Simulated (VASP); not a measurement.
# ScF3 (Pm-3m) in VASP: further runs

The runs below take ScF3 through single point, with r2SCAN.

Everything below comes from runs of VASP 6.6.1. Logs are shortened: lines on timing, memory, paths and dates and some standing lists are left out, and cuts for length are marked.

### 1 The cell of the first run

It takes space group Pm-3m (No. 221, cubic). Conventional cell: a = 3.812 Å, b = 3.812 Å, c = 3.812 Å, α = 90.00°, β = 90.00°, γ = 90.00°. Sc (site symmetry m-3m) has 6 F at 1.91 Å within 2.5 Å. F (site symmetry 4/mmm) has 2 Sc at 1.91 Å within 2.5 Å.

### 2 Single point, r2SCAN (strain -0.050 along x and y, -0.050 along z)

Input file POSCAR:

```
ScF3
1.0
    3.8118275000      0.0000000000      0.0000000000
    0.0000000000      3.8118275000      0.0000000000
    0.0000000000      0.0000000000      3.8118275000
Sc F
1 3
Direct
    0.0000000000      0.0000000000      0.0000000000
    0.5000000000      0.0000000000      0.0000000000
    0.0000000000      0.5000000000      0.0000000000
    0.0000000000      0.0000000000      0.5000000000
```

Input file INCAR.step1:

```
SYSTEM = ScF3
  ALGO = Normal
  EDIFF = 1E-4
  ENCUT = 520
  GGA = PE
  ISMEAR = 0
  LASPH = .True.
  LCHARG = .False.
  LREAL = .False.
  LWAVE = .True.
  NBANDS = 24
  NELM = 60
  PREC = Accurate
  SIGMA = 0.05
```

Input file INCAR.step2:

```
SYSTEM = ScF3
  ALGO = Normal
  EDIFF = 1E-6
  ENCUT = 520
  ISIF = 2
  ISMEAR = 0
  ISTART = 1
  LASPH = .True.
  LCHARG = .True.
  LELF = .True.
  LMIXTAU = .True.
  LREAL = .False.
  LVHAR = .True.
  LWAVE = .False.
  METAGGA = R2SCAN
  NBANDS = 24
  NELM = 60
  PREC = Accurate
  SIGMA = 0.05
```

Input file KPOINTS:

```
k-points
0
Gamma
  6 6 6
  0 0 0
```

Potentials or basis: VASP PAW PBE potentials, release 64 (Sc_sv, F).

Started as:

```sh
$ cat potpaw_PBE.64/Sc_sv/POTCAR potpaw_PBE.64/F/POTCAR > POTCAR
$ cp INCAR.step1 INCAR
$ mpirun -np 1 vasp_std > vasp.out
$ cp INCAR.step2 INCAR
$ mpirun -np 1 vasp_std > vasp.out
```

OUTCAR:

```text
SYSTEM = ScF3
   EDIFF = 1E-6
   ENCUT = 520
   ISIF = 2
   ISMEAR = 0
   ISTART = 1
   LASPH = .True.
   LREAL = .False.
   METAGGA = R2SCAN
   NELM = 60
   PREC = Accurate

 ion  position               nearest neighbor table
   1  0.000  0.000  0.000-   2 1.91   3 1.91   4 1.91   4 1.91   3 1.91   2 1.91
   2  0.500  0.000  0.000-   1 1.91   1 1.91
   3  0.000  0.500  0.000-   1 1.91   1 1.91
   4  0.000  0.000  0.500-   1 1.91   1 1.91

  LATTYP: Found a simple cubic cell.
 ALAT       =     3.8118275000

  Lattice vectors:

 A1 = (   3.8118275000,   0.0000000000,   0.0000000000)
 A2 = (   0.0000000000,   3.8118275000,   0.0000000000)
 A3 = (   0.0000000000,   0.0000000000,   3.8118275000)

Analysis of symmetry for initial positions (statically):
=====================================================================
 Subroutine PRICEL returns:
 Original cell was already a primitive cell.

 Routine SETGRP: Setting up the symmetry group for a
 simple cubic supercell.

 Subroutine GETGRP returns: Found 48 space group operations
 (whereof 48 operations were pure point group operations)
 out of a pool of 48 trial point group operations.

The static configuration has the point symmetry O_h .

Analysis of symmetry for dynamics (positions and initial velocities):
=====================================================================
 Subroutine PRICEL returns:
 Original cell was already a primitive cell.

 Routine SETGRP: Setting up the symmetry group for a
 simple cubic supercell.

 Subroutine GETGRP returns: Found 48 space group operations
 (whereof 48 operations were pure point group operations)
 out of a pool of 48 trial point group operations.

The dynamic configuration has the point symmetry O_h .

 Subroutine INISYM returns: Found 48 space group operations
 (whereof 48 operations are pure point group operations),
 and found     1 'primitive' translations

----------------------------------------------------------------------------------------

                                     Primitive cell

  volume of cell :      55.3860

  direct lattice vectors                    reciprocal lattice vectors
[... 81 lines left out ...]
   LNONCOLLINEAR =      F non collinear calculations
   LSORBIT =      F    spin-orbit coupling
   LASPH  =      T    aspherical Exc in radial PAW
   ENCUT  =  520.0 eV  38.22 Ry    6.18 a.u.   7.09  7.09  7.09*2*pi/ulx,y,z
   NELM   =     60;   NELMIN=  2; NELMDL=  0     # of ELM steps
   EDIFF  = 0.1E-05   stopping-criterion for ELM
   LREAL  =      F    real-space projection
   EDIFFG = 0.1E-04   stopping-criterion for IOM
   NSW    =      0    number of steps for IOM
   IBRION =     -1    ionic relax: 0-MD 1-quasi-New 2-CG
   NFREE  =      0    steps in history (QN), initial steepest desc. (CG)
   ISIF   =      2    stress and relaxation
   ISYM   =      2    0-nonsym 1-usesym 2-fastsym
   POTIM  = 0.5000    time-step for ionic-motion
   TEBEG  =    0.0;   TEEND  =   0.0 temperature during run
   PSTRESS=    0.0 pullay stress
   NELECT =      32.0000    total number of electrons
   NUPDOWN=      -1.0000    fix difference up-down
   EMIN   =  10.00;   EMAX   =-10.00  energy-range for DOS
   EFERMI =   0.00;   METHOD = LEGACY
   ISMEAR =     0;   SIGMA  =   0.05  broadening in eV -4-tet -1-fermi 0-gaus
   EFERMI_NEDOS =   21; number of points for ismear=-14 and -15
   IALGO  =     38    algorithm
   IMIX   =      4    mixing-type and parameters
     AMIX     =   0.40;   BMIX     =  1.00
     AMIX_MAG =   1.60;   BMIX_MAG =  1.00
  volume/ion in A,a.u.               =      13.85        93.44
  Fermi-wavevector in a.u.,A,eV,Ry     =   1.363510  2.576660 25.295392  1.859159
  Thomas-Fermi vector in A             =   2.489906
   LORBIT       =      0    0 simple, 1 ext, 2 COOP (PROOUT), +10 PAW based schemes
   METAGGA = R2SCAN    functional components
   LHFCALC =     F    Hartree Fock is set to
   AEXX    =    0.0000 exact exchange contribution
   IVDW    =     0    specifies the selected vdW correction
   LEPSILON=     F    determine dielectric tensor
   LRPA    =     F    only Hartree local field effects (RPA)
 non-spin polarized calculation
 Gauss-broadening in eV      SIGMA  =   0.05
  energy-cutoff  :      520.00
  volume of cell :       55.39
 maximum number of plane-waves:      1506
   NGX = 15   NGY = 15   NGZ = 15

 number of electron      31.9999968 magnetization

 Free energy of the ion-electron system (eV)
  ---------------------------------------------------
  ext. energy  EPLUGINS =         0.00000000
  ---------------------------------------------------
  free energy    TOTEN  =       -36.88786275 eV

  energy without entropy =      -36.88786275  energy(sigma->0) =      -36.88786275

 E-fermi :  -3.0091     XC(G=0):  -9.4165

 val. band max:       -3.3317143396   @ k =   0.5000   0.5000   0.5000
 cond. band min:       4.5885525343   @ k =   0.0000   0.0000   0.0000
 fundamental gap:      7.9202668739
 Fermi energy:        -3.0090872583

 k-point     1 :       0.0000    0.0000    0.0000
  band No.  band energies     occupation
      1     -49.7589      2.00000
      2     -27.6361      2.00000
      3     -27.6361      2.00000
      4     -27.6361      2.00000
      5     -24.8233      2.00000
      6     -24.5878      2.00000
[... 529 lines left out ...]
     23      13.9781      0.00000
     24      13.9781      0.00000

------------------------ aborting loop because EDIFF is reached ----------------------------------------

  FORCE on cell =-STRESS in cart. coord.  units (eV):
  Direction    XX          YY          ZZ          XY          YZ          ZX
  --------------------------------------------------------------------------------------
  -------------------------------------------------------------------------------------
  Total        8.7512689      8.7512689      8.7512689     -0.0000000      0.0000000     -0.0000000
  in kB      253.1523097    253.1523097    253.1523097     -0.0000000      0.0000000     -0.0000000
  external PRESSURE =     253.1523097 kB  Pullay stress =       0.0000000 kB

 VOLUME and BASIS-vectors are now :
 -----------------------------------------------------------------------------
  energy-cutoff  :      520.00
  volume of cell :       55.39
      direct lattice vectors                 reciprocal lattice vectors
     3.811827500  0.000000000  0.000000000     0.262341357  0.000000000  0.000000000
     0.000000000  3.811827500  0.000000000     0.000000000  0.262341357  0.000000000
     0.000000000  0.000000000  3.811827500     0.000000000  0.000000000  0.262341357

 POSITION                                       TOTAL-FORCE (eV/Angst)
 -----------------------------------------------------------------------------------
      0.00000      0.00000      0.00000         0.000000      0.000000      0.000000
      1.90591      0.00000      0.00000         0.000000      0.000000      0.000000
      0.00000      1.90591      0.00000         0.000000      0.000000      0.000000
      0.00000      0.00000      1.90591         0.000000      0.000000      0.000000
 -----------------------------------------------------------------------------------
    total drift:                               -0.000000      0.000000     -0.000000

  FREE ENERGIE OF THE ION-ELECTRON SYSTEM (eV)
  ---------------------------------------------------
  free  energy   TOTEN  =       -36.8878627549 eV

  energy  without entropy=      -36.8878627549  energy(sigma->0) =      -36.88786275
```

It took 2.2 min on 1 thread of Intel Xeon 8259CL, shared host; peak memory 0.17 GiB.

Results:

- Free energy: -36.8879 eV
- Pressure: 25.3 GPa
- Band gap on the k mesh: 7.92 eV (least direct gap 8.40 eV)

Caveat: the cell differs from its parent crystal (strain -0.050 along x and y, -0.050 along z); the cell stands under pressure; the PAW data sets were made with another functional, which shifts forces and pressure a little.

### 3 Single point, r2SCAN (strain -0.025 along x and y, -0.025 along z)

Input file POSCAR:

```
ScF3
1.0
    3.9121387500      0.0000000000      0.0000000000
    0.0000000000      3.9121387500      0.0000000000
    0.0000000000      0.0000000000      3.9121387500
Sc F
1 3
Direct
    0.0000000000      0.0000000000      0.0000000000
    0.5000000000      0.0000000000      0.0000000000
    0.0000000000      0.5000000000      0.0000000000
    0.0000000000      0.0000000000      0.5000000000
```

Input file INCAR.step1:

```
PREC     = Accurate       # precision mode
ENCUT    = 520            # plane-wave cutoff, eV
ISMEAR   = 0              # smearing method
SIGMA    = 0.05           # smearing width, eV
LREAL    = F              # projectors in reciprocal space
LASPH    = T              # aspherical terms in the spheres
NELM     = 80             # most SCF steps
NBANDS   = 24             # bands
GGA      = PE             # functional
ALGO     = Normal         # electronic algorithm
EDIFF    = 1E-4           # SCF threshold, eV
LWAVE    = T              # write WAVECAR
LCHARG   = F              # write CHGCAR
```

Input file INCAR.step2:

```
PREC     = Accurate       # precision mode
ENCUT    = 520            # plane-wave cutoff, eV
EDIFF    = 1E-7           # SCF threshold, eV
ISMEAR   = 0              # smearing method
SIGMA    = 0.05           # smearing width, eV
LREAL    = F              # projectors in reciprocal space
LASPH    = T              # aspherical terms in the spheres
NELM     = 80             # most SCF steps
ALGO     = Normal         # electronic algorithm
ISIF     = 2              # what is computed and relaxed
LWAVE    = F              # write WAVECAR
LCHARG   = F              # write CHGCAR
METAGGA  = R2SCAN         # meta-GGA
LMIXTAU  = T            
NBANDS   = 24             # bands
ISTART   = 1
```

Input file KPOINTS:

```
regular mesh
0
Gamma
  6 6 6
```

Potentials or basis: VASP PAW PBE potentials, release 64 (Sc_sv, F).

Started as:

```sh
$ cat potpaw_PBE.64/Sc_sv/POTCAR potpaw_PBE.64/F/POTCAR > POTCAR
$ cp INCAR.step1 INCAR
$ mpirun -np 1 vasp_std > vasp.out
$ cp INCAR.step2 INCAR
$ mpirun -np 1 vasp_std > vasp.out
```

It took 3.3 min on 1 thread of Intel Xeon 8259CL, shared host; peak memory 0.18 GiB.

The run converged. Its results:

```
Free energy            : -37.4084 eV
Pressure               : 11.9 GPa
Band gap on the k mesh : 7.51 eV (least direct gap 8.03 eV)
```

Levels at points of the mesh, in eV from the valence-band top:
| k point | band 13 | band 14 | band 15 | band 16 | band 17 | band 18 | band 19 | band 20 |
| --- | --- | --- | --- | --- | --- | --- | --- | --- |
| (0.00, 0.00, 0.00) | -0.66 | -0.52 | -0.52 | -0.52 | 7.51 | 7.51 | 7.51 | 8.78 |
| (0.50, 0.00, 0.00) | -1.27 | -0.79 | -0.56 | -0.56 | 7.56 | 8.53 | 8.53 | 9.49 |
| (0.50, 0.50, 0.00) | -1.14 | -1.05 | -1.05 | -0.01 | 8.57 | 8.57 | 9.30 | 10.27 |
| (0.50, 0.50, 0.50) | -2.50 | 0.00 | 0.00 | 0.00 | 9.36 | 9.36 | 9.36 | 12.49 |

Caveat: the cell differs from its parent crystal (strain -0.025 along x and y, -0.025 along z); the cell stands under pressure; the PAW data sets were made with another functional, which shifts forces and pressure a little.
